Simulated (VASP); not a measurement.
# LuSi2 (P6/mmm) in VASP: single point with PBEsol

Aim: the single point of LuSi2 with PBEsol.

All numbers are computed with VASP 6.6.1; they aren't measurements. Logs are shortened: lines on timing, memory, paths and dates and some standing lists are left out, and cuts for length are marked.

**1. The cell of the first run**

It takes space group P6/mmm (No. 191, hexagonal). The conventional cell has a = 3.799 Å, b = 3.799 Å, c = 4.103 Å, α = 90.00°, β = 90.00°, γ = 120.00°. Lu (site symmetry 6/mmm) has 12 Si at 3.00 Å and 8 Lu at 3.80 to 4.10 Å within 4.2 Å. Within 3.1 Å of Si (site symmetry -6m2) lie 3 Si at 2.19 Å and 6 Lu at 3.00 Å.

**2. Single point, PBEsol**

The input, INCAR:

```
ALGO     = Normal         # electronic algorithm
EDIFF    = 1E-6           # SCF threshold, eV
ENCUT    = 600            # plane-wave cutoff, eV
GGA      = PS             # functional
GGA_COMPAT= F            
ISIF     = 2              # what is computed and relaxed
ISMEAR   = 1              # smearing method
LASPH    = T              # aspherical terms in the spheres
LCHARG   = F              # write CHGCAR
LREAL    = F              # projectors in reciprocal space
LWAVE    = F              # write WAVECAR
NBANDS   = 24             # bands
NELM     = 120            # most SCF steps
PREC     = Accurate       # precision mode
SIGMA    = 0.1            # smearing width, eV
```

The input, KPOINTS:

```
k-points
0
Gamma
  9 9 7
```

The input, POSCAR:

```
LuSi2
1.0
    3.7993477643      0.0000000000      0.0000000000
   -1.8996738822      3.2903316775      0.0000000000
    0.0000000000      0.0000000000      4.1032955855
Lu Si
1 2
Direct
    0.0000000000      0.0000000000      0.0000000000
    0.3333333333      0.6666666667      0.5000000000
    0.6666666667      0.3333333333      0.5000000000
```

Potentials or basis: VASP PAW PBE potentials, release 64 (Lu, Si).

On the command line:

```bash
$ cat potpaw_PBE.64/Lu/POTCAR potpaw_PBE.64/Si/POTCAR > POTCAR
$ mpirun -np 1 vasp_std > vasp.out
```

OUTCAR:

```text
EDIFF = 1E-6
   ENCUT = 600
   GGA = PS
   ISIF = 2
   ISMEAR = 1
   LASPH = T
   LREAL = F
   NELM = 120
   PREC = Accurate

 ion  position               nearest neighbor table
   1  0.000  0.000  0.000-   2 3.00   2 3.00   3 3.00   3 3.00   2 3.00   3 3.00   2 3.00   3 3.00
                             3 3.00   3 3.00   2 3.00   2 3.00
   2  0.333  0.667  0.500-   3 2.19   3 2.19   3 2.19   1 3.00   1 3.00   1 3.00   1 3.00   1 3.00
                             1 3.00
   3  0.667  0.333  0.500-   2 2.19   2 2.19   2 2.19   1 3.00   1 3.00   1 3.00   1 3.00   1 3.00
                             1 3.00

  LATTYP: Found a hexagonal cell.
 ALAT       =     3.7993477643
 C/A-ratio  =     1.0800000000

  Lattice vectors:

 A1 = (   3.7993477643,   0.0000000000,   0.0000000000)
 A2 = (  -1.8996738822,   3.2903316775,   0.0000000000)
 A3 = (   0.0000000000,   0.0000000000,   4.1032955855)

Analysis of symmetry for initial positions (statically):
=====================================================================
 Subroutine PRICEL returns:
 Original cell was already a primitive cell.

 Routine SETGRP: Setting up the symmetry group for a
 hexagonal supercell.

 Subroutine GETGRP returns: Found 24 space group operations
 (whereof 24 operations were pure point group operations)
 out of a pool of 24 trial point group operations.

The static configuration has the point symmetry D_6h.

Analysis of symmetry for dynamics (positions and initial velocities):
=====================================================================
 Subroutine PRICEL returns:
 Original cell was already a primitive cell.

 Routine SETGRP: Setting up the symmetry group for a
 hexagonal supercell.

 Subroutine GETGRP returns: Found 24 space group operations
 (whereof 24 operations were pure point group operations)
 out of a pool of 24 trial point group operations.

The dynamic configuration has the point symmetry D_6h.

 Subroutine INISYM returns: Found 24 space group operations
 (whereof 24 operations are pure point group operations),
 and found     1 'primitive' translations

----------------------------------------------------------------------------------------

                                     Primitive cell
[... 87 lines left out ...]
   ISPIN  =      1    spin polarized calculation?
   LNONCOLLINEAR =      F non collinear calculations
   LSORBIT =      F    spin-orbit coupling
   LASPH  =      T    aspherical Exc in radial PAW
   ENCUT  =  600.0 eV  44.10 Ry    6.64 a.u.   7.59  7.59  8.20*2*pi/ulx,y,z
   NELM   =    120;   NELMIN=  2; NELMDL= -5     # of ELM steps
   EDIFF  = 0.1E-05   stopping-criterion for ELM
   LREAL  =      F    real-space projection
   EDIFFG = 0.1E-04   stopping-criterion for IOM
   NSW    =      0    number of steps for IOM
   IBRION =     -1    ionic relax: 0-MD 1-quasi-New 2-CG
   NFREE  =      0    steps in history (QN), initial steepest desc. (CG)
   ISIF   =      2    stress and relaxation
   ISYM   =      2    0-nonsym 1-usesym 2-fastsym
   POTIM  = 0.5000    time-step for ionic-motion
   TEBEG  =    0.0;   TEEND  =   0.0 temperature during run
   PSTRESS=    0.0 pullay stress
   NELECT =      33.0000    total number of electrons
   NUPDOWN=      -1.0000    fix difference up-down
   EMIN   =  10.00;   EMAX   =-10.00  energy-range for DOS
   EFERMI =   0.00;   METHOD = LEGACY
   ISMEAR =     1;   SIGMA  =   0.10  broadening in eV -4-tet -1-fermi 0-gaus
   EFERMI_NEDOS =   21; number of points for ismear=-14 and -15
   IALGO  =     38    algorithm
   IMIX   =      4    mixing-type and parameters
     AMIX     =   0.40;   BMIX     =  1.00
     AMIX_MAG =   1.60;   BMIX_MAG =  1.00
  volume/ion in A,a.u.               =      17.10       115.39
  Fermi-wavevector in a.u.,A,eV,Ry     =   1.413250  2.670655 27.174580  1.997275
  Thomas-Fermi vector in A             =   2.534915
   LORBIT       =      0    0 simple, 1 ext, 2 COOP (PROOUT), +10 PAW based schemes
   GGA     = PS    functional components
   LHFCALC =     F    Hartree Fock is set to
   AEXX    =    0.0000 exact exchange contribution
   IVDW    =     0    specifies the selected vdW correction
   LEPSILON=     F    determine dielectric tensor
   LRPA    =     F    only Hartree local field effects (RPA)
 non-spin polarized calculation
 Methfessel and Paxton  Order N= 1 SIGMA  =   0.10
  energy-cutoff  :      600.00
  volume of cell :       51.30
 maximum number of plane-waves:      1732
   NGX = 15   NGY = 15   NGZ = 17

 number of electron      33.0000012 magnetization

 Free energy of the ion-electron system (eV)
  ---------------------------------------------------
  ext. energy  EPLUGINS =         0.00000000
  ---------------------------------------------------
  free energy    TOTEN  =       -17.53899901 eV

  energy without entropy =      -17.53844101  energy(sigma->0) =      -17.53881301

 E-fermi :   7.4087     XC(G=0): -11.5319

 val. band max:        7.4073704664   @ k =   0.2222   0.1111   0.2857
 cond. band min:       7.4434242259   @ k =   0.1111   0.1111   0.1429
 fundamental gap:      0.0360537594
 Fermi energy:         7.4086689359

 k-point     1 :       0.0000    0.0000    0.0000
  band No.  band energies     occupation
      1     -49.0170      2.00000
      2     -19.7454      2.00000
      3     -19.6411      2.00000
      4     -19.6411      2.00000
      5      -5.9849      2.00000
      6       2.0860      2.00000
[... 637 lines left out ...]
     23      13.3531      0.00000
     24      15.0957      0.00000

 [... further k-points ...]

------------------------ aborting loop because EDIFF is reached ----------------------------------------

  FORCE on cell =-STRESS in cart. coord.  units (eV):
  Direction    XX          YY          ZZ          XY          YZ          ZX
  --------------------------------------------------------------------------------------
  -------------------------------------------------------------------------------------
  Total        4.7186749      4.7186749     -2.2480976     -0.0000000      0.0000000     -0.0000000
  in kB      147.3835830    147.3835826    -70.2173156     -0.0000000      0.0000000     -0.0000000
  external PRESSURE =      74.8499500 kB  Pullay stress =       0.0000000 kB

 VOLUME and BASIS-vectors are now :
 -----------------------------------------------------------------------------
  energy-cutoff  :      600.00
  volume of cell :       51.30
      direct lattice vectors                 reciprocal lattice vectors
     3.799347764  0.000000000  0.000000000     0.263203071  0.151960364  0.000000000
    -1.899673882  3.290331678  0.000000000     0.000000000  0.303920728  0.000000000
     0.000000000  0.000000000  4.103295585     0.000000000  0.000000000  0.243706547

 POSITION                                       TOTAL-FORCE (eV/Angst)
 -----------------------------------------------------------------------------------
      0.00000      0.00000      0.00000        -0.000000      0.000000      0.000000
     -0.00000      2.19355      2.05165         0.000000      0.000000      0.000000
      1.89967      1.09678      2.05165        -0.000000     -0.000000     -0.000000
 -----------------------------------------------------------------------------------
    total drift:                                0.000000     -0.000000      0.000000

  FREE ENERGIE OF THE ION-ELECTRON SYSTEM (eV)
  ---------------------------------------------------
  free  energy   TOTEN  =       -17.5389990052 eV

  energy  without entropy=      -17.5384410062  energy(sigma->0) =      -17.53881301
```

Wall time 90 s (1 thread of Intel Xeon (Emerald Rapids), shared host); peak memory 0.23 GiB.

What came out:

| Property | Result |
| --- | --- |
| Free energy | -17.5390 eV |
| Pressure | 7.5 GPa |
| Band gap on the k mesh | zero (an odd number of electrons rules out a gap without spin polarisation) |

Caveat: the stress differs along the axes, from -7 to 15 GPa; the PAW data sets were made with another functional, which shifts forces and pressure a little; spin-orbit coupling is left out, which moves the levels of the heavy elements; an odd number of electrons without spin polarisation forces a metal; a magnetic or distorted state may lie lower.

The gap in the log of VASP goes by the Fermi energy; the results here count the filled bands.